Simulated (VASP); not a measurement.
# YSn3 (R-3m) in VASP: a series of runs, part 2 of 2

VASP 6.6.1. The steps go on from the part before.

### Step 3. Electric field gradients, PBEsol (equal xy, yz and zx shear strains of -1 %)

INCAR

```
SYSTEM = YSn3
PREC     = Accurate       ! precision mode
ENCUT    = 520            ! plane-wave cutoff, eV
EDIFF    = 1E-8           ! SCF threshold, eV
ISMEAR   = -1             ! smearing method
SIGMA    = 0.05           ! smearing width, eV
LREAL    = .FALSE.        ! projectors in reciprocal space
LASPH    = .TRUE.         ! aspherical terms in the spheres
NELM     = 60             ! most SCF steps
ALGO     = Normal         ! electronic algorithm
ISIF     = 2              ! what is computed and relaxed
LWAVE    = .FALSE.        ! write WAVECAR
LCHARG   = .FALSE.        ! write CHGCAR
GGA      = PS             ! functional
LEFG     = .TRUE.       
NBANDS   = 34             ! bands
```

KPOINTS

```
Automatic mesh
0
G
  8 8 8
  0 0 0
```

POSCAR

```
YSn3
1.0
    4.6660000000     -0.0233300000     -0.0233300000
   -0.0233300000      4.6660000000     -0.0233300000
   -0.0233300000     -0.0233300000      4.6660000000
Y Sn
1 3
Direct
    0.0000000000      0.0000000000      0.0000000000
    0.0000000000      0.5000000000      0.5000000000
    0.5000000000      0.0000000000      0.5000000000
    0.5000000000      0.5000000000      0.0000000000
```

Potentials or basis: VASP PAW PBE potentials, release 64 (Y_sv, Sn_d).

The run is started by

```sh
cat potpaw_PBE.64/Y_sv/POTCAR potpaw_PBE.64/Sn_d/POTCAR > POTCAR
mpirun -np 1 vasp_std > vasp.out
```

OUTCAR:

```text
SYSTEM = YSn3
   PREC = Accurate
   ENCUT = 520
   EDIFF = 1E-8
   ISMEAR = -1
   LREAL = .FALSE.
   LASPH = .TRUE.
   NELM = 60
   ISIF = 2
   GGA = PS

 ion  position               nearest neighbor table
   1  0.000  0.000  0.000-   2 3.28   3 3.28   4 3.28   2 3.28   3 3.28   4 3.28   4 3.32   2 3.32
                             3 3.32   4 3.32   3 3.32   2 3.32
   2  0.000  0.500  0.500-   1 3.28   3 3.28   4 3.28   1 3.28   4 3.28   3 3.28   3 3.32   1 3.32
                             3 3.32   4 3.32   4 3.32   1 3.32
   3  0.500  0.000  0.500-   1 3.28   2 3.28   4 3.28   4 3.28   1 3.28   2 3.28   4 3.32   1 3.32
                             1 3.32   2 3.32   4 3.32   2 3.32
   4  0.500  0.500  0.000-   1 3.28   2 3.28   3 3.28   3 3.28   2 3.28   1 3.28   3 3.32   2 3.32
                             1 3.32   2 3.32   3 3.32   1 3.32

  LATTYP: Found a trigonal (rhomboedric) cell.
 ALAT       =     4.6661166485
 COS(alpha) =    -0.0099745013

  Lattice vectors:

 A1 = (   4.6660000000,  -0.0233300000,  -0.0233300000)
 A2 = (  -0.0233300000,   4.6660000000,  -0.0233300000)
 A3 = (  -0.0233300000,  -0.0233300000,   4.6660000000)

Analysis of symmetry for initial positions (statically):
=====================================================================
[... 1096 lines left out ...]
      2.32134      2.32134     -0.02333         0.000000      0.000000      0.000000
 -----------------------------------------------------------------------------------
    total drift:                                0.000000      0.000000      0.000000

  FREE ENERGIE OF THE ION-ELECTRON SYSTEM (eV)
  ---------------------------------------------------
  free  energy   TOTEN  =       -21.6070237419 eV

  energy  without entropy=      -21.5859352811  energy(sigma->0) =      -21.59647951

 Electric field gradients (V/A^2)
---------------------------------------------------------------------
 ion       V_xx      V_yy      V_zz      V_xy      V_xz      V_yz
---------------------------------------------------------------------
   1      -0.000     0.000     0.000    -3.632    -3.632    -3.632
   2     139.628   -69.814   -69.814     0.070     0.070   -10.078
   3     -69.814   139.628   -69.814     0.070   -10.078     0.070
   4     -69.814   -69.814   139.628   -10.078     0.070     0.070
---------------------------------------------------------------------

 Electric field gradients after diagonalization (V/A^2)
 (convention: |V_zz| > |V_xx| > |V_yy|)
----------------------------------------------------------------------
 ion       V_xx      V_yy      V_zz     asymmetry (V_yy - V_xx)/ V_zz
----------------------------------------------------------------------
   1       3.632     3.632    -7.265       0.000
   2     -79.892   -59.736   139.628       0.144
   3     -79.892   -59.736   139.628       0.144
   4     -79.892   -59.736   139.628       0.144
----------------------------------------------------------------------

           NMR quadrupolar parameters

 Cq : quadrupolar parameter    Cq=e*Q*V_zz/h
 eta: asymmetry parameters     (V_yy - V_xx)/ V_zz
 Q  : nuclear electric quadrupole moment in mb (millibarn)
----------------------------------------------------------------------
 ion       Cq(MHz)       eta       Q (mb)
----------------------------------------------------------------------
   1      -0.018       0.000       1.000
   2       0.338       0.144       1.000
   3       0.338       0.144       1.000
   4       0.338       0.144       1.000
----------------------------------------------------------------------
```

stdout:

```text
POSCAR found type information on POSCAR Y Sn
 POSCAR found :  2 types and       4 ions
 scaLAPACK will be used
 -----------------------------------------------------------------------------
|                                                                             |
|                                                                             |
|     You enforced a specific xc type in the INCAR file but a different       |
|     I HOPE YOU KNOW WHAT YOU ARE DOING!                                     |
|                                                                             |
 -----------------------------------------------------------------------------

 LDA part: xc-table for (Slater+PW92), standard interpolation
 POSCAR, INCAR and KPOINTS ok, starting setup
 FFT: planning ... GRIDC
 FFT: planning ... GRID_SOFT
 FFT: planning ... GRID
 WAVECAR not read
 entering main loop
ion   1

ion   2
     0.0000571     0.0012745    -0.0746287    -0.5864401     0.0012745     1.0157441
     0.0000787     0.0012745    -0.0746287    -0.5864401     0.0012745     1.0157440
     0.0001083     0.0012745    -0.0746287    -0.5864400     0.0012745     1.0157440
     0.0001492     0.0012745    -0.0746287    -0.5864400     0.0012745     1.0157438
[... 12 lines left out ...]
     0.0000571    -0.0387292    -0.0387292    55.5684696     9.2655647    96.2474126
     0.0000787    -0.0387400    -0.0387400    55.5620314     9.2645391    96.2362613
     0.0001083    -0.0387582    -0.0387582    55.5517485     9.2629030    96.2184508
     0.0001492    -0.0387884    -0.0387884    55.5353921     9.2603040    96.1901208

ion   4
```

Run time: 4.7 min. Hardware: 1 thread of Intel Xeon Platinum 8488C (Sapphire Rapids), shared host; peak memory 0.35 GiB.

What came out:

| Item | Value |
| --- | --- |
| Free energy | -21.6070 eV |
| Pressure | -0.9 GPa |
| Band gap on the k mesh | zero (an odd number of electrons rules out a gap without spin polarisation) |
| Largest electric field gradient by atom | Y -7.3; Sn +139.6 V/Å² |

Electric field gradients, principal values (V/Å²):
```
atom    least   middle  greatest (by size)
 1 Y    3.632    3.632              -7.265
2 Sn  -59.736  -79.892             139.628
3 Sn  -59.736  -79.892             139.628
4 Sn  -59.736  -79.892             139.628
```

Caveat: the cell differs from its parent crystal (equal xy, yz and zx shear strains of -1 %); without QUAD_EFG the Cq values of the log hold for a quadrupole moment of 1 mb, not for the nuclei; the PAW data sets were made with another functional, which shifts forces and pressure a little; spin-orbit coupling is left out, which moves the levels of the heavy elements.

### Step 4. Electric field gradients, PBEsol (equal xy, yz and zx shear strains of -1 %)

INCAR

```
  PREC = Accurate
  ENCUT = 520
  EDIFF = 1E-8
  ISMEAR = -1
  SIGMA = 0.05
  LREAL = False
  LASPH = True
  NELM = 60
  ALGO = Normal
  ISIF = 2
  LWAVE = False
  LCHARG = False
  GGA = PS
  LEFG = True
  NBANDS = 34
```

KPOINTS

```
regular mesh
0
Gamma
  8 8 8
```

POSCAR is that of step 3.

Potentials or basis: VASP PAW PBE potentials, release 64 (Y_sv, Sn_d).

The run is started by

```sh
cat potpaw_PBE.64/Y_sv/POTCAR potpaw_PBE.64/Sn_d/POTCAR > POTCAR
mpirun -np 1 vasp_std > vasp.out
```

OUTCAR:

```text
PREC = Accurate
   ENCUT = 520
   EDIFF = 1E-8
   ISMEAR = -1
   LREAL = False
   LASPH = True
   NELM = 60
   ISIF = 2
   GGA = PS

 ion  position               nearest neighbor table
   1  0.000  0.000  0.000-   2 3.28   3 3.28   4 3.28   2 3.28   3 3.28   4 3.28   4 3.32   2 3.32
                             3 3.32   4 3.32   3 3.32   2 3.32
   2  0.000  0.500  0.500-   1 3.28   3 3.28   4 3.28   1 3.28   4 3.28   3 3.28   3 3.32   1 3.32
                             3 3.32   4 3.32   4 3.32   1 3.32
   3  0.500  0.000  0.500-   1 3.28   2 3.28   4 3.28   4 3.28   1 3.28   2 3.28   4 3.32   1 3.32
                             1 3.32   2 3.32   4 3.32   2 3.32
   4  0.500  0.500  0.000-   1 3.28   2 3.28   3 3.28   3 3.28   2 3.28   1 3.28   3 3.32   2 3.32
                             1 3.32   2 3.32   3 3.32   1 3.32

  LATTYP: Found a trigonal (rhomboedric) cell.
 ALAT       =     4.6661166485
 COS(alpha) =    -0.0099745013

  Lattice vectors:

 A1 = (   4.6660000000,  -0.0233300000,  -0.0233300000)
 A2 = (  -0.0233300000,   4.6660000000,  -0.0233300000)
 A3 = (  -0.0233300000,  -0.0233300000,   4.6660000000)

Analysis of symmetry for initial positions (statically):
=====================================================================
 Subroutine PRICEL returns:
 Original cell was already a primitive cell.

 Routine SETGRP: Setting up the symmetry group for a
 trigonal (rhombohedral) supercell.

 Subroutine GETGRP returns: Found 12 space group operations
 (whereof 12 operations were pure point group operations)
 out of a pool of 12 trial point group operations.

The static configuration has the point symmetry D_3d.

Analysis of symmetry for dynamics (positions and initial velocities):
=====================================================================
 Subroutine PRICEL returns:
 Original cell was already a primitive cell.

 Routine SETGRP: Setting up the symmetry group for a
 trigonal (rhombohedral) supercell.

 Subroutine GETGRP returns: Found 12 space group operations
 (whereof 12 operations were pure point group operations)
 out of a pool of 12 trial point group operations.

The dynamic configuration has the point symmetry D_3d.

 Subroutine INISYM returns: Found 12 space group operations
 (whereof 12 operations are pure point group operations),
 and found     1 'primitive' translations

----------------------------------------------------------------------------------------

                                     Primitive cell

  volume of cell :     101.5784

  direct lattice vectors                    reciprocal lattice vectors
     4.666000000 -0.023330000 -0.023330000     0.214327101  0.001077021  0.001077021
    -0.023330000  4.666000000 -0.023330000     0.001077021  0.214327101  0.001077021
    -0.023330000 -0.023330000  4.666000000     0.001077021  0.001077021  0.214327101

  length of vectors
     4.666116649  4.666116649  4.666116649     0.214332513  0.214332513  0.214332513

  position of ions in fractional coordinates (direct lattice)
     0.000000000  0.000000000  0.000000000
     1.000000000  0.500000000  0.500000000
[... 97 lines left out ...]
   EFERMI_NEDOS =   21; number of points for ismear=-14 and -15
   IALGO  =     38    algorithm
   IMIX   =      4    mixing-type and parameters
     AMIX     =   0.40;   BMIX     =  1.00
     AMIX_MAG =   1.60;   BMIX_MAG =  1.00
  volume/ion in A,a.u.               =      25.39       171.37
  Fermi-wavevector in a.u.,A,eV,Ry     =   1.317952  2.490568 23.633288  1.736998
  Thomas-Fermi vector in A             =   2.447957
   LORBIT       =      0    0 simple, 1 ext, 2 COOP (PROOUT), +10 PAW based schemes
   GGA     = PS    functional components
   LHFCALC =     F    Hartree Fock is set to
   AEXX    =    0.0000 exact exchange contribution
   IVDW    =     0    specifies the selected vdW correction
   LEPSILON=     F    determine dielectric tensor
   LRPA    =     F    only Hartree local field effects (RPA)
 non-spin polarized calculation
  energy-cutoff  :      520.00
  volume of cell :      101.58
 maximum number of plane-waves:      2764
   NGX = 17   NGY = 17   NGZ = 17

 number of electron      52.9999953 magnetization

 Free energy of the ion-electron system (eV)
  ---------------------------------------------------
  ext. energy  EPLUGINS =         0.00000000
  ---------------------------------------------------
  free energy    TOTEN  =       -21.60702374 eV

  energy without entropy =      -21.58593528  energy(sigma->0) =      -21.59647951

 E-fermi :   7.9500     XC(G=0): -10.7646

 val. band max:        7.9397601396   @ k =   0.2500   0.2500  -0.0000
 cond. band min:       7.9502402350   @ k =  -0.2500   0.2500   0.1250
 fundamental gap:      0.0104800953
 Fermi energy:         7.9499627159

 k-point     1 :       0.0000    0.0000    0.0000
  band No.  band energies     occupation
      1     -35.2204      2.00000
      2     -15.2576      2.00000
      3     -15.2576      2.00000
      4     -15.2496      2.00000
      5     -13.5931      2.00000
      6     -13.5931      2.00000
[... 877 lines left out ...]
     33      10.8518      0.00000
     34      12.2886      0.00000

 [... further k-points ...]

------------------------ aborting loop because EDIFF is reached ----------------------------------------

  FORCE on cell =-STRESS in cart. coord.  units (eV):
  Direction    XX          YY          ZZ          XY          YZ          ZX
  --------------------------------------------------------------------------------------
  -------------------------------------------------------------------------------------
  Total       -0.5503414     -0.5503414     -0.5503414      0.1799195      0.1799195      0.1799195
  in kB       -8.6804305     -8.6804305     -8.6804305      2.8378363      2.8378363      2.8378363
  external PRESSURE =      -8.6804305 kB  Pullay stress =       0.0000000 kB

 VOLUME and BASIS-vectors are now :
 -----------------------------------------------------------------------------
  energy-cutoff  :      520.00
  volume of cell :      101.58
      direct lattice vectors                 reciprocal lattice vectors
     4.666000000 -0.023330000 -0.023330000     0.214327101  0.001077021  0.001077021
    -0.023330000  4.666000000 -0.023330000     0.001077021  0.214327101  0.001077021
    -0.023330000 -0.023330000  4.666000000     0.001077021  0.001077021  0.214327101

 POSITION                                       TOTAL-FORCE (eV/Angst)
 -----------------------------------------------------------------------------------
      0.00000      0.00000      0.00000        -0.000000     -0.000000      0.000000
     -0.02333      2.32134      2.32134        -0.000000      0.000000      0.000000
      2.32134     -0.02333      2.32134         0.000000     -0.000000     -0.000000
      2.32134      2.32134     -0.02333         0.000000      0.000000      0.000000
 -----------------------------------------------------------------------------------
    total drift:                                0.000000      0.000000      0.000000

  FREE ENERGIE OF THE ION-ELECTRON SYSTEM (eV)
  ---------------------------------------------------
  free  energy   TOTEN  =       -21.6070237419 eV

  energy  without entropy=      -21.5859352811  energy(sigma->0) =      -21.59647951

 Electric field gradients (V/A^2)
---------------------------------------------------------------------
 ion       V_xx      V_yy      V_zz      V_xy      V_xz      V_yz
---------------------------------------------------------------------
   1      -0.000     0.000     0.000    -3.632    -3.632    -3.632
   2     139.628   -69.814   -69.814     0.070     0.070   -10.078
   3     -69.814   139.628   -69.814     0.070   -10.078     0.070
   4     -69.814   -69.814   139.628   -10.078     0.070     0.070
---------------------------------------------------------------------

 Electric field gradients after diagonalization (V/A^2)
 (convention: |V_zz| > |V_xx| > |V_yy|)
----------------------------------------------------------------------
 ion       V_xx      V_yy      V_zz     asymmetry (V_yy - V_xx)/ V_zz
----------------------------------------------------------------------
   1       3.632     3.632    -7.265       0.000
   2     -79.892   -59.736   139.628       0.144
   3     -79.892   -59.736   139.628       0.144
   4     -79.892   -59.736   139.628       0.144
----------------------------------------------------------------------

           NMR quadrupolar parameters

 Cq : quadrupolar parameter    Cq=e*Q*V_zz/h
 eta: asymmetry parameters     (V_yy - V_xx)/ V_zz
 Q  : nuclear electric quadrupole moment in mb (millibarn)
----------------------------------------------------------------------
 ion       Cq(MHz)       eta       Q (mb)
----------------------------------------------------------------------
   1      -0.018       0.000       1.000
   2       0.338       0.144       1.000
   3       0.338       0.144       1.000
   4       0.338       0.144       1.000
----------------------------------------------------------------------
```

stdout:

```text
POSCAR found type information on POSCAR Y Sn
 POSCAR found :  2 types and       4 ions
 scaLAPACK will be used
 -----------------------------------------------------------------------------
|                                                                             |
|                                                                             |
|     You enforced a specific xc type in the INCAR file but a different       |
|     I HOPE YOU KNOW WHAT YOU ARE DOING!                                     |
|                                                                             |
 -----------------------------------------------------------------------------

 LDA part: xc-table for (Slater+PW92), standard interpolation
 POSCAR, INCAR and KPOINTS ok, starting setup
 FFT: planning ... GRIDC
 FFT: planning ... GRID_SOFT
 FFT: planning ... GRID
 WAVECAR not read
 entering main loop
ion   1

ion   2
     0.0000571     0.0012745    -0.0746287    -0.5864401     0.0012745     1.0157441
     0.0000787     0.0012745    -0.0746287    -0.5864401     0.0012745     1.0157440
     0.0001083     0.0012745    -0.0746287    -0.5864400     0.0012745     1.0157440
     0.0001492     0.0012745    -0.0746287    -0.5864400     0.0012745     1.0157438
[... 12 lines left out ...]
     0.0000571    -0.0387292    -0.0387292    55.5684696     9.2655647    96.2474126
     0.0000787    -0.0387400    -0.0387400    55.5620314     9.2645391    96.2362613
     0.0001083    -0.0387582    -0.0387582    55.5517485     9.2629030    96.2184508
     0.0001492    -0.0387884    -0.0387884    55.5353921     9.2603040    96.1901208

ion   4
```

Run time: 3.8 min. Hardware: 1 thread of Intel Xeon Platinum 8488C (Sapphire Rapids), shared host; peak memory 0.35 GiB.

What came out:

```yaml
Free_energy: -21.6070 eV
Pressure: -0.9 GPa
Band_gap_on_the_k_mesh: zero (an odd number of electrons rules out a gap without spin polarisation)
Largest_electric_field_gradient_by_atom: Y -7.3; Sn +139.6 V/Å²
```

Stress tensor (GPa, compression positive):
```
-0.87  0.28  0.28
 0.28 -0.87  0.28
 0.28  0.28 -0.87
```

Electric field gradients, principal values (V/Å²):
```tsv
atom	least	middle	greatest (by size)
1 Y	3.632	3.632	-7.265
2 Sn	-59.736	-79.892	139.628
3 Sn	-59.736	-79.892	139.628
4 Sn	-59.736	-79.892	139.628
```

Caveat: the cell differs from its parent crystal (equal xy, yz and zx shear strains of -1 %); without QUAD_EFG the Cq values of the log hold for a quadrupole moment of 1 mb, not for the nuclei; the PAW data sets were made with another functional, which shifts forces and pressure a little; spin-orbit coupling is left out, which moves the levels of the heavy elements.

The gap in the log of VASP goes by the Fermi energy; the results here count the filled bands.